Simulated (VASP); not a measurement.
# Bi2S2O (P4/nmm) in VASP: single point with PBEsol

Aim: the single point of Bi2S2O with PBEsol.

All numbers are computed with VASP 6.6.1; they aren't measurements. Logs are shortened: lines on timing, memory, paths and dates and some standing lists are left out, and cuts for length are marked.

### 1 The cell of the first run

The structure is tetragonal, space group P4/nmm (No. 129). The conventional cell has a = 3.934 Å, b = 3.934 Å, c = 13.864 Å, α = 90.00°, β = 90.00°, γ = 90.00°. Bi (site symmetry 4mm) has 6 S at 2.51 to 3.28 Å within 3.3 Å. Bi (site symmetry 4mm) has 4 O at 2.34 Å and 4 S at 3.08 Å within 3.1 Å. S (site symmetry 4mm) has 5 Bi at 2.81 to 3.28 Å within 3.7 Å. S (site symmetry 4mm) has 5 Bi at 2.51 to 3.08 Å and 4 O at 3.25 Å within 3.3 Å. O (site symmetry -4m2) has 4 Bi at 2.34 Å and 4 O at 2.78 Å within 3.1 Å.

### 2 Single point, PBEsol

File POSCAR:

```
Bi2S2O
1.0
    3.9336547114      0.0000000000      0.0000000000
    0.0000000000      3.9336547114      0.0000000000
    0.0000000000      0.0000000000     13.8639097857
Bi S O
4 4 2
Direct
    0.0000000000      0.5000000000      0.8680008329
    0.5000000000      0.0000000000      0.1319991671
    0.5000000000      0.0000000000      0.5908781490
    0.0000000000      0.5000000000      0.4091218510
    0.5000000000      0.0000000000      0.8956685052
    0.0000000000      0.5000000000      0.1043314948
    0.0000000000      0.5000000000      0.6867295308
    0.5000000000      0.0000000000      0.3132704692
    0.0000000000      0.0000000000      0.5000000000
    0.5000000000      0.5000000000      0.5000000000
```

File INCAR.step1:

```
SYSTEM = Bi2S2O
PREC = Accurate ; ENCUT = 520
EDIFF = 1E-6 ; ISMEAR = 0
SIGMA = 0.02 ; LREAL = .False.
LASPH = .True. ; NELM = 60
ALGO = Normal ; ISIF = 2
LWAVE = .False. ; LCHARG = .True.
GGA = PS ; NBANDS = 59
```

File KPOINTS.step1:

```
Automatic mesh
0
Gamma
  8 8 2
  0 0 0
```

File INCAR.step2:

```
SYSTEM = Bi2S2O
PREC = Accurate ; ENCUT = 520
EDIFF = 1E-6 ; ISMEAR = -5
SIGMA = 0.02 ; LREAL = .False.
LASPH = .True. ; NELM = 60
ALGO = Normal ; ISIF = 2
LWAVE = .False. ; LCHARG = .False.
GGA = PS ; LORBIT = 10
NEDOS = 2001 ; ICHARG = 11
```

File KPOINTS.step2:

```
Automatic mesh
0
Gamma
  12 12 3
  0 0 0
```

Potentials or basis: VASP PAW PBE potentials, release 64 (Bi_d, S, O).

On the command line:

```sh
cat potpaw_PBE.64/Bi_d/POTCAR potpaw_PBE.64/S/POTCAR potpaw_PBE.64/O/POTCAR > POTCAR
cp INCAR.step1 INCAR
cp KPOINTS.step1 KPOINTS
mpirun -np 1 vasp_std > vasp.out
cp INCAR.step2 INCAR
cp KPOINTS.step2 KPOINTS
mpirun -np 1 vasp_std > vasp.out
```

OUTCAR:

```text
SYSTEM = Bi2S2O
   PREC = Accurate
   ENCUT = 520
   EDIFF = 1E-6
   ISMEAR = -5
   LREAL = .False.
   LASPH = .True.
   NELM = 60
   ISIF = 2
   GGA = PS
   LORBIT = 10
   ICHARG = 11

 ion  position               nearest neighbor table
   1  0.000  0.500  0.868-   7 2.51   5 2.81   5 2.81   5 2.81   5 2.81   6 3.28
   2  0.500  0.000  0.132-   8 2.51   6 2.81   6 2.81   6 2.81   6 2.81   5 3.28
   3  0.500  0.000  0.591-   9 2.34  10 2.34  10 2.34   9 2.34   7 3.08   7 3.08   7 3.08   7 3.08
                             4 3.75   4 3.75   4 3.75   4 3.75
   4  0.000  0.500  0.409-   9 2.34  10 2.34   9 2.34  10 2.34   8 3.08   8 3.08   8 3.08   8 3.08
                             3 3.75   3 3.75   3 3.75   3 3.75
   5  0.500  0.000  0.896-   1 2.81   1 2.81   1 2.81   1 2.81   2 3.28
   6  0.000  0.500  0.104-   2 2.81   2 2.81   2 2.81   2 2.81   1 3.28
   7  0.000  0.500  0.687-   1 2.51   3 3.08   3 3.08   3 3.08   3 3.08
   8  0.500  0.000  0.313-   2 2.51   4 3.08   4 3.08   4 3.08   4 3.08
   9  0.000  0.000  0.500-   3 2.34   4 2.34   4 2.34   3 2.34
  10  0.500  0.500  0.500-   3 2.34   4 2.34   3 2.34   4 2.34

  LATTYP: Found a simple tetragonal cell.
 ALAT       =     3.9336547114
 C/A-ratio  =     3.5244348584

  Lattice vectors:

 A1 = (   3.9336547114,   0.0000000000,   0.0000000000)
 A2 = (   0.0000000000,   3.9336547114,   0.0000000000)
 A3 = (   0.0000000000,   0.0000000000,  13.8639097857)

Analysis of symmetry for initial positions (statically):
=====================================================================
 Subroutine PRICEL returns:
 Original cell was already a primitive cell.

 Routine SETGRP: Setting up the symmetry group for a
 simple tetragonal supercell.

 Subroutine GETGRP returns: Found 16 space group operations
 (whereof  8 operations were pure point group operations)
 out of a pool of 16 trial point group operations.

The static configuration has the point symmetry D_2d.
 The point group associated with its full space group is D_4h.

Analysis of symmetry for dynamics (positions and initial velocities):
=====================================================================
 Subroutine PRICEL returns:
 Original cell was already a primitive cell.

 Routine SETGRP: Setting up the symmetry group for a
 simple tetragonal supercell.

 Subroutine GETGRP returns: Found 16 space group operations
 (whereof  8 operations were pure point group operations)
 out of a pool of 16 trial point group operations.

The dynamic configuration has the point symmetry D_2d.
 The point group associated with its full space group is D_4h.

 Subroutine INISYM returns: Found 16 space group operations
 (whereof  8 operations are pure point group operations),
 and found     1 'primitive' translations

----------------------------------------------------------------------------------------

                                     Primitive cell

  volume of cell :     214.5251

  direct lattice vectors                    reciprocal lattice vectors
     3.933654711  0.000000000  0.000000000     0.254216517  0.000000000  0.000000000
     0.000000000  3.933654711  0.000000000     0.000000000  0.254216517  0.000000000
     0.000000000  0.000000000 13.863909786     0.000000000  0.000000000  0.072129725

  length of vectors
     3.933654711  3.933654711 13.863909786     0.254216517  0.254216517  0.072129725

  position of ions in fractional coordinates (direct lattice)
     0.000000000  0.500000000  0.868000833
     0.500000000  0.000000000  0.131999167
     0.500000000  0.000000000  0.590878149
     0.000000000  0.500000000  0.409121851
     0.500000000  0.000000000  0.895668505
     0.000000000  0.500000000  0.104331495
     0.000000000  0.500000000  0.686729531
     0.500000000  0.000000000  0.313270469
     0.000000000  0.000000000  0.500000000
     0.500000000  0.500000000  0.500000000

  ion indices of the primitive-cell ions
   primitive index   ion index
                 1           1
                 2           2
                 3           3
                 4           4
                 5           5
                 6           6
                 7           7
                 8           8
                 9           9
                10          10

----------------------------------------------------------------------------------------

 KPOINTS: Automatic mesh

Automatic generation of k-mesh.
 Grid dimensions read from file:
 generate k-points for:   12   12    3

 Generating k-lattice:

  Cartesian coordinates                     Fractional coordinates (reciprocal lattice)
     0.021184710  0.000000000  0.000000000     0.083333333  0.000000000  0.000000000
     0.000000000  0.021184710  0.000000000     0.000000000  0.083333333  0.000000000
     0.000000000  0.000000000  0.024043242     0.000000000  0.000000000  0.333333333

  Length of vectors
     0.021184710  0.021184710  0.024043242

  Shift w.r.t. Gamma in fractional coordinates (k-lattice)
     0.000000000  0.000000000  0.000000000

 TETIRR: Found    654 inequivalent tetrahedra from     2592

 Subroutine IBZKPT returns following result:
 ===========================================

 Found     56 irreducible k-points:

 Following reciprocal coordinates:
            Coordinates               Weight
  0.000000  0.000000  0.000000      1.000000
  0.083333  0.000000  0.000000      4.000000
  0.166667  0.000000  0.000000      4.000000
  0.250000  0.000000  0.000000      4.000000
  0.333333  0.000000  0.000000      4.000000
  0.416667  0.000000  0.000000      4.000000
[... 16 lines left out ...]
  0.333333  0.333333  0.000000      4.000000
  0.416667  0.333333  0.000000      8.000000
 [... further k-points ...]
   k-points           NKPTS =     56   k-points in BZ     NKDIM =     56   number of bands    NBANDS=     57
   number of dos      NEDOS =   2001   number of ions     NIONS =     10
   total plane-waves  NPLWV =  97200
   dimension x,y,z NGX =    30 NGY =   30 NGZ =  108
   dimension x,y,z NGXF=    60 NGYF=   60 NGZF=  216
   ions per type =               4   4   2
   NGX,Y,Z   is equivalent  to a cutoff of  12.68, 12.68, 12.95 a.u.
   NGXF,Y,Z  is equivalent  to a cutoff of  25.36, 25.36, 25.90 a.u.
 SYSTEM =  Bi2S2O
   PREC   = accura    normal or accurate (medium, high low for compatibility)
   ISTART =      0    job   : 0-new  1-cont  2-samecut
   ICHARG =     11    charge: 1-file 2-atom 10-const
   ISPIN  =      1    spin polarized calculation?
   LNONCOLLINEAR =      F non collinear calculations
   LSORBIT =      F    spin-orbit coupling
   LASPH  =      T    aspherical Exc in radial PAW
   ENCUT  =  520.0 eV  38.22 Ry    6.18 a.u.   7.31  7.31 25.78*2*pi/ulx,y,z
   NELM   =     60;   NELMIN=  2; NELMDL=  0     # of ELM steps
   EDIFF  = 0.1E-05   stopping-criterion for ELM
   LREAL  =      F    real-space projection
   EDIFFG = 0.1E-04   stopping-criterion for IOM
   NSW    =      0    number of steps for IOM
   IBRION =     -1    ionic relax: 0-MD 1-quasi-New 2-CG
   NFREE  =      0    steps in history (QN), initial steepest desc. (CG)
   ISIF   =      2    stress and relaxation
   ISYM   =      2    0-nonsym 1-usesym 2-fastsym
   POTIM  = 0.5000    time-step for ionic-motion
   TEBEG  =    0.0;   TEEND  =   0.0 temperature during run
   PSTRESS=    0.0 pullay stress
   NELECT =      96.0000    total number of electrons
   NUPDOWN=      -1.0000    fix difference up-down
   EMIN   =  10.00;   EMAX   =-10.00  energy-range for DOS
   EFERMI =   0.00;   METHOD = LEGACY
   ISMEAR =    -5;   SIGMA  =   0.02  broadening in eV -4-tet -1-fermi 0-gaus
   EFERMI_NEDOS =   21; number of points for ismear=-14 and -15
   IALGO  =     38    algorithm
   IMIX   =      4    mixing-type and parameters
     AMIX     =   0.40;   BMIX     =  1.00
     AMIX_MAG =   1.60;   BMIX_MAG =  1.00
  volume/ion in A,a.u.               =      21.45       144.77
  Fermi-wavevector in a.u.,A,eV,Ry     =   1.252197  2.366308 21.333884  1.567996
  Thomas-Fermi vector in A             =   2.386108
   LORBIT       =     10    0 simple, 1 ext, 2 COOP (PROOUT), +10 PAW based schemes
   GGA     = PS    functional components
   LHFCALC =     F    Hartree Fock is set to
   AEXX    =    0.0000 exact exchange contribution
   IVDW    =     0    specifies the selected vdW correction
   LEPSILON=     F    determine dielectric tensor
   LRPA    =     F    only Hartree local field effects (RPA)
 non-spin polarized calculation
 Fermi weights with tetrahedron method with Bloechl corrections
  energy-cutoff  :      520.00
  volume of cell :      214.53
 maximum number of plane-waves:      5813
 NGX is ok and might be reduce to    30

 number of electron      96.0000023 magnetization

 Free energy of the ion-electron system (eV)
  ---------------------------------------------------
  ext. energy  EPLUGINS =         0.00000000
  ---------------------------------------------------
  free energy    TOTEN  =       -52.24602911 eV

  energy without entropy =      -52.24602911  energy(sigma->0) =      -52.24602911

 E-fermi :   5.8636     XC(G=0): -10.3030

 val. band max:        5.8537423665   @ k =   0.5000   0.0000   0.3333
 cond. band min:       6.7980382930   @ k =   0.5000   0.0000   0.0000
 fundamental gap:      0.9442959264
 Fermi energy:         5.8635784889

 k-point     1 :       0.0000    0.0000    0.0000
  band No.  band energies     occupation
      1     -16.9274      2.00000
      2     -16.9262      2.00000
      3     -16.8904      2.00000
      4     -16.8894      2.00000
      5     -16.8730      2.00000
      6     -16.8683      2.00000
[... 49 lines left out ...]
     56      10.8452      0.00000
     57      10.9092      0.00000

 k-point     2 :       0.0833    0.0000    0.0000
  band No.  band energies     occupation
      1     -16.9251      2.00000
      2     -16.9240      2.00000
      3     -16.8918      2.00000
      4     -16.8909      2.00000
      5     -16.8715      2.00000
      6     -16.8669      2.00000
[... 49 lines left out ...]
     56      10.6183      0.00000
     57      10.8333      0.00000

 k-point     3 :       0.1667    0.0000    0.0000
  band No.  band energies     occupation
      1     -16.9194      2.00000
      2     -16.9184      2.00000
      3     -16.8956      2.00000
      4     -16.8948      2.00000
      5     -16.8668      2.00000
      6     -16.8626      2.00000
[... 1194 lines left out ...]
      1     -16.9320      2.00000
      2     -16.9319      2.00000
      3     -16.8752      2.00000
      4     -16.8748      2.00000
      5     -16.8421      2.00000
      6     -16.8410      2.00000
[... 49 lines left out ...]
     56      10.1701      0.00000
     57      11.0028      0.00000

 k-point    24 :       0.4167    0.3333    0.0000
  band No.  band energies     occupation
      1     -16.9382      2.00000
      2     -16.9381      2.00000
      3     -16.8691      2.00000
      4     -16.8689      2.00000
      5     -16.8383      2.00000
      6     -16.8377      2.00000
[... 49 lines left out ...]
     56      10.5184      0.00000
     57      11.1322      0.00000

 [... further k-points ...]
[... 5 lines left out ...]
  --------------------------------------------------------------------------------------
  -------------------------------------------------------------------------------------
  Total       -0.0246911     -0.0246911      0.0067814      0.0000000     -0.0000000      0.0000000
  in kB       -0.1844054     -0.1844054      0.0506468      0.0000000     -0.0000000      0.0000000
  external PRESSURE =      -0.1060547 kB  Pullay stress =       0.0000000 kB

 VOLUME and BASIS-vectors are now :
 -----------------------------------------------------------------------------
  energy-cutoff  :      520.00
  volume of cell :      214.53
      direct lattice vectors                 reciprocal lattice vectors
     3.933654711  0.000000000  0.000000000     0.254216517  0.000000000  0.000000000
     0.000000000  3.933654711  0.000000000     0.000000000  0.254216517  0.000000000
     0.000000000  0.000000000 13.863909786     0.000000000  0.000000000  0.072129725

 POSITION                                       TOTAL-FORCE (eV/Angst)
 -----------------------------------------------------------------------------------
      0.00000      1.96683     12.03389         0.000000      0.000000     -0.000637
      1.96683      0.00000      1.83002         0.000000      0.000000      0.000637
      1.96683      0.00000      8.19188         0.000000      0.000000      0.048888
      0.00000      1.96683      5.67203         0.000000     -0.000000     -0.048888
      1.96683      0.00000     12.41747        -0.000000     -0.000000     -0.007528
      0.00000      1.96683      1.44644         0.000000      0.000000      0.007528
      0.00000      1.96683      9.52076         0.000000      0.000000      0.003555
      1.96683      0.00000      4.34315         0.000000      0.000000     -0.003555
      0.00000      0.00000      6.93195         0.000000     -0.000000      0.000000
      1.96683      1.96683      6.93195         0.000000      0.000000      0.000000
 -----------------------------------------------------------------------------------
    total drift:                                0.000000     -0.000000      0.000000

  FREE ENERGIE OF THE ION-ELECTRON SYSTEM (eV)
  ---------------------------------------------------
  free  energy   TOTEN  =       -52.2460291060 eV

  energy  without entropy=      -52.2460291060  energy(sigma->0) =      -52.24602911

 total charge

# of ion       s       p       d       tot
------------------------------------------
    1        1.606   1.069   9.983  12.658
    2        1.606   1.069   9.983  12.658
    3        1.630   0.869  10.014  12.513
    4        1.630   0.869  10.014  12.513
    5        1.352   2.317   0.000   3.669
    6        1.352   2.317   0.000   3.669
    7        1.345   2.336   0.000   3.681
    8        1.345   2.336   0.000   3.681
    9        1.574   3.380   0.000   4.955
   10        1.574   3.380   0.000   4.955
--------------------------------------------------
tot         15.015  19.942  39.993  74.950
```

Run time: 22 min. Hardware: 1 thread of Oxide Virtual Turin-like, shared host; peak memory 0.6 GiB.

Results:

```
Valence electrons inside the program's atomic spheres : Bi 12.66, 12.51 (each value once); S 3.67, 3.68 (each value once); O 4.96
```

Caveat: the PAW data sets were made with another functional, which shifts forces and pressure a little; spin-orbit coupling is left out, which moves the levels of the heavy elements.
